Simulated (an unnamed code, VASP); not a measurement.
## Cross-check of GeS between VASP and the unnamed code

One calculation is typed for both programs; each brings its own data sets. How far apart do they land? Of the first pair: The structure shown is the start of the unnamed-code relaxation below; VASP solves that cell, so the two are compared at the walk's first step.

Program: the unnamed code. Level of theory: plane waves, with VASP 6.6.1 beside it; PBE with D3(BJ). Results are calculated unless marked as measured.

### Step 1. Set-up

The structure is orthorhombic, space group Pnma (No. 62). Conventional cell: a = 10.586 Å, b = 3.657 Å, c = 4.326 Å, α = 90.00°, β = 90.00°, γ = 90.00°. Nearest to S lie 3 Ge at 2.45 Å. Nearest to Ge lie 3 S at 2.45 Å. Farther neighbours and most contacts between anions are not listed.

### Step 2. The unnamed code: relaxation, PBE with D3(BJ)

The unnamed code runs on its PAW soft_1 files.

The two programs are compared at the cell with which this relaxation starts, whose forces are those of its first step.

input.yaml reads:

```yaml
crystal:
  lattice:
    - [10.5856379545, 0.0, 0.0]
    - [0.0, 3.6569302709, 0.0]
    - [0.0, 0.0, 4.326338756]
  atoms:
    - { symbol: S, position: [0.8493789052, 0.25, 0.4947899285] }
    - { symbol: S, position: [0.6506210948, 0.75, -0.0052100715] }
    - { symbol: S, position: [0.3493789052, 0.25, 1.0052100715] }
    - { symbol: S, position: [0.1506210948, 0.75, 0.5052100715] }
    - { symbol: Ge, position: [0.1244417758, 0.25, 0.1351038615] }
    - { symbol: Ge, position: [0.3755582242, 0.75, 0.6351038615] }
    - { symbol: Ge, position: [0.6244417758, 0.25, 0.3648961385] }
    - { symbol: Ge, position: [0.8755582242, 0.75, 0.8648961385] }
kpoints:
  mp_grid: { grid: [6, 12, 12] }
hamiltonian:
  xc: pbe
  dispersion: d3bj
  pseudopotentials: { kind: paw, paw: { folder: soft_1 } }
scf:
  occupations: { method: gaussian, width: 0.02 }
output:
  forces: true
  stress: true
  eigenvalues: true
relax:
  adjacent_minimum: "off"
  f_tol: 0.001
  max_steps: 60
  cell: { stress_tol: 0.01, fix: [volume] }
```

The run is started by

```
dft run input.yaml --threads 8 --pin off --max-ram 16384MiB --backend cpu --events-out ev --progress --plain --runs-dir out
```

Numbers of over 12 decimals in the logs are rounded to 6 here.

What it wrote:

```text
Engine: dft, aarch64-unknown-linux-gnu
Pseudopotentials: kind: paw
Pseudopotential: S, paw, valence charge 6, recommended cutoff 420 eV (normal), soft_1/S.paw
Pseudopotential: Ge, paw, valence charge 14, recommended cutoff 420 eV (normal), soft_1/Ge.paw
Functional definition: PBE
  parameter kappa = 0.804
  parameter beta = 0.066725
  exchange = pbe_x(kappa = kappa, mu = beta*pi^2/3)
  correlation = pbe_c(beta = beta)
Crystal: 8 atoms, lattice volume = 167.477 Å³
Basis set: ecut = 420 eV, 3281 PW (Γ), exchange–correlation on 144×50×60 points (8 copies of the dense FFT grid, shifted against one another)
Bands: 48, of which v1, the nominal top of the filled ones, is band 40 counted from 1 (39 counted from 0)
Symmetry: 8 space group operations
Space group: Pnma (ITA 62), of the structure as read, at distance tolerance 5.5e-5 Å
k-points: 196 of 864
Non-local potential: S, projectors of the file, l = 0: 2, l = 1: 2, l = 2: 1
Non-local potential: Ge, projectors of the file, l = 0: 2, l = 1: 2, l = 2: 3, l = 3: 1
PAW form: soft (Blöchl's): semilocal exchange-correlation on the pseudo side does not see the compensation charge
PAW one-centre angular grid: S, 110 points (default); XC on 64 Gauss nodes
PAW one-centre angular grid: Ge, 590 points (default); XC on 64 Gauss nodes
Initial density: superposition of atomic densities (chi_scale 0.1, normalization cell, long waves kept (reshape's long-wave potential 0.02 eV rms))
Initial wavefunctions: pseudopotential atomic-orbital guess
Functional: x = pbe(κ = 0.804, μ = 0.219515), c = pbe(β = 0.066725)
SCF iter   1: F=—  HF=-20793.194401 eV  |F-HF|=—  |Δ(HF+E_count)|=         —  Δρ=2.96e-2  dr2=1.20e0  ethr=3.10e-3  ⟨swp⟩=6.9  Hψ=38618  notcnv=0
preconditioner: auto → Resta (q_TF=auto, 2.412 Å⁻¹)  ε∞=2.9  [insulator: Δε(μ)=1.281 eV  Ē_g=18.496 eV  σ=0.020 eV  W_gap=1.00  n_scr=44 (ndim 8)  ℏωp=25.7 eV  f_vac=0.000  D(μ)=0.00/eV (n_scr^D=0)  ε∞_Penn≈2.9]
SCF iter   2: F=—  HF=-20792.975214 eV  |F-HF|=—  |Δ(HF+E_count)|=   2.19e-1  Δρ=1.54e-2  dr2=3.10e-1  ethr=1.50e-3  ⟨swp⟩=2.0  Hψ=11962  notcnv=0  defer=582
SCF iter   3: F=—  HF=-20792.944998 eV  |F-HF|=—  |Δ(HF+E_count)|=   3.02e-2  Δρ=2.66e-3  dr2=1.05e-2  ethr=3.88e-4  ⟨swp⟩=3.1  Hψ=17685  notcnv=0  defer=582
SCF iter   4: F=—  HF=-20792.942176 eV  |F-HF|=—  |Δ(HF+E_count)|=   2.82e-3  Δρ=1.06e-3  dr2=1.64e-3  ethr=1.31e-5  ⟨swp⟩=2.0  Hψ=17656  notcnv=0  defer=582
SCF iter   5: F=—  HF=-20792.942787 eV  |F-HF|=—  |Δ(HF+E_count)|=   6.12e-4  Δρ=3.28e-4  dr2=1.76e-4  ethr=2.05e-6  ⟨swp⟩=2.0  Hψ=16670  notcnv=0  defer=582
SCF iter   6: F=—  HF=-20792.942904 eV  |F-HF|=—  |Δ(HF+E_count)|=   1.17e-4  Δρ=1.23e-4  dr2=2.13e-5  ethr=2.20e-7  ⟨swp⟩=3.0  Hψ=16676  notcnv=0  defer=582
SCF iter   7: F=—  HF=-20792.943137 eV  |F-HF|=—  |Δ(HF+E_count)|=   2.33e-4  Δρ=2.84e-5  dr2=1.59e-6  ethr=2.66e-8  ⟨swp⟩=2.0  Hψ=13328  notcnv=0  defer=582
SCF iter   8: F=-20792.943138 eV  HF=-20792.943138 eV  |F-HF|=6.89e-8  |Δ(HF+E_count)|=   1.33e-6  Δρ=6.92e-6  dr2=6.32e-8  ethr=1.25e-10  ⟨swp⟩=10.5  Hψ=47645  notcnv=0
[...]
SCF 7 converged in 5 iterations: F = -20792.948180 eV  dr2 = 2.31e-10
relax step   7: F+E_penalty+E_count = -20792.94818009 eV  Δ(F+E_penalty+E_count) = -1.047e-5 eV  max|allowed force component| = 2.531e-4 eV/Å  Δτ_max = 0.0007 Å  P = +1.181 GPa  Ω = 167.477 Å³  energy of the carried Pulay correction = -1.789e-17 eV  fix = [volume]  reactions: volume +1.181 GPa  (5 SCF iters, dr2 threshold 1.56e-9 eV, accepted)
Initial wavefunctions: pseudopotential atomic-orbital guess (no wavefunctions were taken with the density)
iter 1 solved again at ethr=5.15e-7 eV; its pass at ethr=3.10e-3 eV (dr2=4.12e-4 eV) is discarded
SCF iter   1: F=—  HF=-20792.948031 eV  |F-HF|=—  |Δ(HF+E_count)|=         —  Δρ=2.66e-5  dr2=3.14e-8  ethr=5.15e-7  ⟨swp⟩=3.7  Hψ=63082  notcnv=0
eigensolver tolerance schedule: the retry pair's looser diagonalisation over-reported the residual by 13134.43 of it (diagonalisation noise at an unbounded share of the residual, at the tolerance the schedule requests for it); recorded, not acted on — ethr = c·dr2/N_el stays at c = 1.0e-1
SCF iter   2: F=—  HF=-20792.948178 eV  |F-HF|=—  |Δ(HF+E_count)|=   1.47e-4  Δρ=1.34e-5  dr2=8.77e-9  ethr=3.92e-11  ⟨swp⟩=4.0  Hψ=22840  notcnv=0
SCF iter   3: F=—  HF=-20792.948182 eV  |F-HF|=—  |Δ(HF+E_count)|=   3.54e-6  Δρ=3.68e-6  dr2=8.89e-10  ethr=1.10e-11  ⟨swp⟩=2.0  Hψ=12027  notcnv=0
SCF iter   4: F=—  HF=-20792.948182 eV  |F-HF|=—  |Δ(HF+E_count)|=   2.84e-7  Δρ=2.00e-7  dr2=3.79e-11  ethr=1.11e-12  ⟨swp⟩=2.0  Hψ=12435  notcnv=0
SCF iter   5: F=—  HF=-20792.948182 eV  |F-HF|=—  |Δ(HF+E_count)|=  2.58e-10  Δρ=7.57e-8  dr2=8.02e-12  ethr=1.00e-12  ⟨swp⟩=1.0  Hψ=9408  notcnv=0
SCF iter   6: F=-20792.948182 eV  HF=-20792.948182 eV  |F-HF|=0.00e0  |Δ(HF+E_count)|=    0.00e0  Δρ=4.16e-8  dr2=1.77e-12  ethr=1.00e-12  ⟨swp⟩=5.9  Hψ=38790  notcnv=0
WARN: dispersion: an atom stands within reach of a switch of its C6 between two reference coordination numbers of its element: through that C6 alone, e_disp changes by 0.025 eV or more while the distances to its neighbours run over a stretch of 0.05 Å that contains this geometry (sites counted from 0 in the run's list of atoms or, in a supercell that it derives, in that cell's: here a list of 8) — site 4 (Ge): coordination number 3.383 (about 3.18 to 3.59 with every neighbour 0.05 Å farther or nearer), switch near 3.408 between the references 2.919 (weight 0.55) and 3.897 (weight 0.45), e_disp changing by some 0.03 eV; [rest of the remark cut]
SCF 8 converged in 6 iterations: F = -20792.948182 eV  dr2 = 1.77e-12
relax step   8: F+E_penalty+E_count = -20792.94818210 eV  Δ(F+E_penalty+E_count) = -2.006e-6 eV  max|allowed force component| = 2.521e-4 eV/Å  Δτ_max = 0.0000 Å  P = +1.180 GPa  Ω = 167.477 Å³  fix = [volume]  reactions: volume +1.180 GPa  stress off target by 1.14e-3 GPa on what of the cell is left free  SCF on the basis re-selected at this cell (its energy is not comparable with the rows above)  (6 SCF iters)
basis re-selected at this cell: Δ(F+E_penalty+E_count) = -2.006e-6 eV, ΔP = -0.001 GPa vs the last step (what re-selecting the basis moved, of the pressure what is left beyond the Pulay correction that the steps carried, after the strain that the cell walked since its last selection, with what the two solves' SCF thresholds leave and, on support functions, any second-order correction that the steps lacked; it is no m [...]
SCF converged after 6 iterations
Free energy (F): -20792.948182 eV
Harris-Foulkes:  -20792.948182 eV  (|F-HF|=0.00e0)
Internal energy: -20792.948182 eV  (E = F + TS)
E sigma→0 (E₀):  -20792.948182 eV
Fermi energy:    7.860309 eV
--- Per-component energies (eV) ---
  E_band       = -618.421745
  E_kinetic    = 785.059844
  E_local      = -9452.860227  (includes V_loc(G=0)·N_el)
  E_nonlocal   = 989.454931
  E_hartree    = 4405.146196
  E_xc         = -642.755405
  E_vxc        = -590.458488  (∫ρ·V_xc dr)
  E_paw        = -10462.437156  (= ΣΔE_a)
  E_vpaw       = -1159.910238  (= ΣTr[D̂ρ^β])
  E_aug_tail   = 0.000075  (compensation charges beyond the density's cutoff)
  E_ewald      = -6411.932337
  E_disp       = -2.624102  (pairwise vdW)
  E_smearing   = -0.000000  (= −TS)
  E_closure    = 0.000000  (closes the sum)
  Σ components = -20792.948182   (vs F -20792.948182, Δ=0.00e0)
--- Forces (eV/Å), atoms counted from 1 ---
  atom   1  S     -0.00025211    -0.00000000    -0.00024275
  atom   2  S      0.00025211    -0.00000000    -0.00024275
  atom   3  S     -0.00025211     0.00000000     0.00024275
  atom   4  S      0.00025211     0.00000000     0.00024275
  atom   5  Ge    -0.00003295    -0.00000000    -0.00022250
  atom   6  Ge     0.00003295    -0.00000000    -0.00022250
  atom   7  Ge    -0.00003295     0.00000000     0.00022250
  atom   8  Ge     0.00003295     0.00000000     0.00022250
  max |Σ_I F_I| component: 0.00e0 eV/Å
--- Stress (GPa, compression-positive) ---
        1.179181       0.000000       0.000000
        0.000000       1.181161      -0.000000
        0.000000      -0.000000       1.180624
  P = ⅓ Tr σ = 1.1803 GPa (11.803 kbar)
--- Band table (eV; the first three rows and the last of 196) ---
  k-point 0: bands = [... 36 lower, 5.6546, 6.3943, 6.5051, 7.1877, 8.4377, 9.9951, 10.1052, 10.3334, ... 4 higher]
  k-point 1: bands = [... 36 lower, 5.6503, 6.3757, 6.5196, 7.1766, 8.4492, 10.0650, 10.1300, 10.1476, ... 4 higher]
  k-point 2: bands = [... 36 lower, 5.7221, 6.0695, 6.8369, 7.1054, 8.5478, 9.6765, 10.1389, 10.1839, ... 4 higher]
  k-point 195: bands = [... 36 lower, 5.8510, 5.8510, 5.8510, 5.8510, 10.2008, 10.2008, 10.2008, 10.2008, ... 4 higher]
--- Relaxed structure (7 steps of the walk, 7 accepted, 1 SCFs on fresh bases) ---
  F+E_penalty+E_count = -20792.94818210 eV   max|allowed force component| = 2.521e-4 eV/Å   (the final SCF, on the basis selected at the relaxed cell)
  cell:  # Å, volume = 167.4766 Å³
    - [10.578852, 0.0, 0.0]
    - [0.0, 3.677717, 0.0]
    - [0.0, 0.0, 4.304646]
  atoms:
    - { symbol: S, position: [0.850372, 0.250000, 0.493538] }
    - { symbol: S, position: [0.649628, 0.750000, -0.00646209] }
    - { symbol: S, position: [0.350372, 0.250000, 1.006462] }
    - { symbol: S, position: [0.149628, 0.750000, 0.506462] }
    - { symbol: Ge, position: [0.123762, 0.250000, 0.132716] }
    - { symbol: Ge, position: [0.376238, 0.750000, 0.632716] }
    - { symbol: Ge, position: [0.623762, 0.250000, 0.367284] }
    - { symbol: Ge, position: [0.876238, 0.750000, 0.867284] }
```

Run time: 1.7 min. Hardware: 8 threads of Arm Neoverse V2, shared host; peak memory 1.4 GiB.

Reading the cycles: dr2 is the Hartree energy of the density residual (eV), the measure of convergence; HF is the Harris–Foulkes estimate of the energy, which meets the free energy F at convergence.

### Step 3. VASP: single point, PBE with D3(BJ), start cell, pair 1

The same cell, functional, mesh and smearing now go to VASP, with its own data sets.

Lines of VASP's logs that name or quote its potential files are left out.

INCAR reads:

```
SYSTEM = GeS
PREC = Accurate
ENCUT = 410
EDIFF = 1E-06
NELM = 120
ISMEAR = 0
SIGMA = 0.02
LREAL = .FALSE.
ALGO = Normal
GGA = PE
IVDW = 12
NBANDS = 49
LORBIT = 11
LWAVE = .FALSE.
LCHARG = .FALSE.
ISIF = 2
LASPH = .TRUE.
GGA_COMPAT = .FALSE.
EFERMI = MIDGAP
KPAR = 2
```

POSCAR reads:

```
GeS
1.0
   10.5856380000      0.0000000000      0.0000000000
    0.0000000000      3.6569300000      0.0000000000
    0.0000000000      0.0000000000      4.3263390000
S Ge
4 4
Direct
    0.8493789415      0.2500001367      0.4947899367
    0.6506210585      0.7500001367      0.9947898211
    0.3493789415      0.2500001367      0.0052099477
    0.1506210585      0.7500001367      0.5052100633
    0.1244418145      0.2500001367      0.1351038372
    0.3755581855      0.7500001367      0.6351037216
    0.6244418145      0.2500001367      0.3648960472
    0.8755581855      0.7500001367      0.8648961628
```

KPOINTS reads:

```
Automatic mesh
0
Gamma
6 12 12
0 0 0
```

The projector-augmented-wave data sets are S and Ge_d (PBE family, release 64).

The run is started by

```
mpirun -np 2 vasp_std
```

What it wrote:

```text
[banner, memory and clock lines left out]
running    2 mpi-ranks, on    1 nodes
 distrk:  each k-point on    1 cores,    2 groups
 distr:  one band on    1 cores,    1 groups

 POSCAR found type information on POSCAR S Ge
 POSCAR found :  2 types and       8 ions
 LDA part: xc-table for (Slater+PW92), standard interpolation
 POSCAR, INCAR and KPOINTS ok, starting setup
 FFT: planning ... GRIDC
 FFT: planning ... GRID_SOFT
 FFT: planning ... GRID
 WAVECAR not read
 entering main loop
       N       E                     dE             d eps       ncg     rms          rms(c)
DAV:   1     0.851670475487E+03    0.85167E+03   -0.32074E+04 24275   0.321E+03
DAV:   2     0.132189021784E+03   -0.71948E+03   -0.68947E+03 19224   0.882E+02
DAV:   3    -0.244547890572E+02   -0.15664E+03   -0.14970E+03 22443   0.215E+02
DAV:   4    -0.369651336880E+02   -0.12510E+02   -0.12337E+02 23223   0.681E+01
DAV:   5    -0.373825968484E+02   -0.41746E+00   -0.41620E+00 22862   0.127E+01    0.132E+01
DAV:   6    -0.366219936068E+02    0.76060E+00   -0.16238E+00 27511   0.657E+00    0.861E+00
DAV:   7    -0.366216396652E+02    0.35394E-03   -0.65092E-01 24943   0.289E+00    0.192E+00
DAV:   8    -0.366115303514E+02    0.10109E-01   -0.77567E-02 26400   0.192E+00    0.399E-01
DAV:   9    -0.366120028113E+02   -0.47246E-03   -0.99436E-03 22833   0.622E-01    0.152E-01
DAV:  10    -0.366121072319E+02   -0.10442E-03   -0.86322E-04 24705   0.147E-01    0.704E-02
DAV:  11    -0.366121664554E+02   -0.59223E-04   -0.97454E-05 26288   0.658E-02    0.225E-02
DAV:  12    -0.366121662891E+02    0.16629E-06   -0.27526E-05 20975   0.241E-02    0.954E-03
DAV:  13    -0.366121680611E+02   -0.17720E-05   -0.79166E-06 20124   0.193E-02    0.395E-03
DAV:  14    -0.366121680248E+02    0.36242E-07   -0.11257E-06 13942   0.835E-03
   1 F= -.39236919E+02 E0= -.39236919E+02  d E =0.000000E+00
```

[end of part 1 of 2]

[Lines on the potential files, build, host, timing and source positions are cut from VASP's logs without a mark.]

[Logs are printed without paths, hosts, clocks, repeated set-up lines and the standing remarks that a program may print on its own settings, such as how far it seeks lower states.]

[Hosts, paths, dates, database ids (printed as entryN), source tags and the programs' standing remarks are cut or masked in the printed files.]

[VASP runs that did not converge can be left out without a line of their own.]
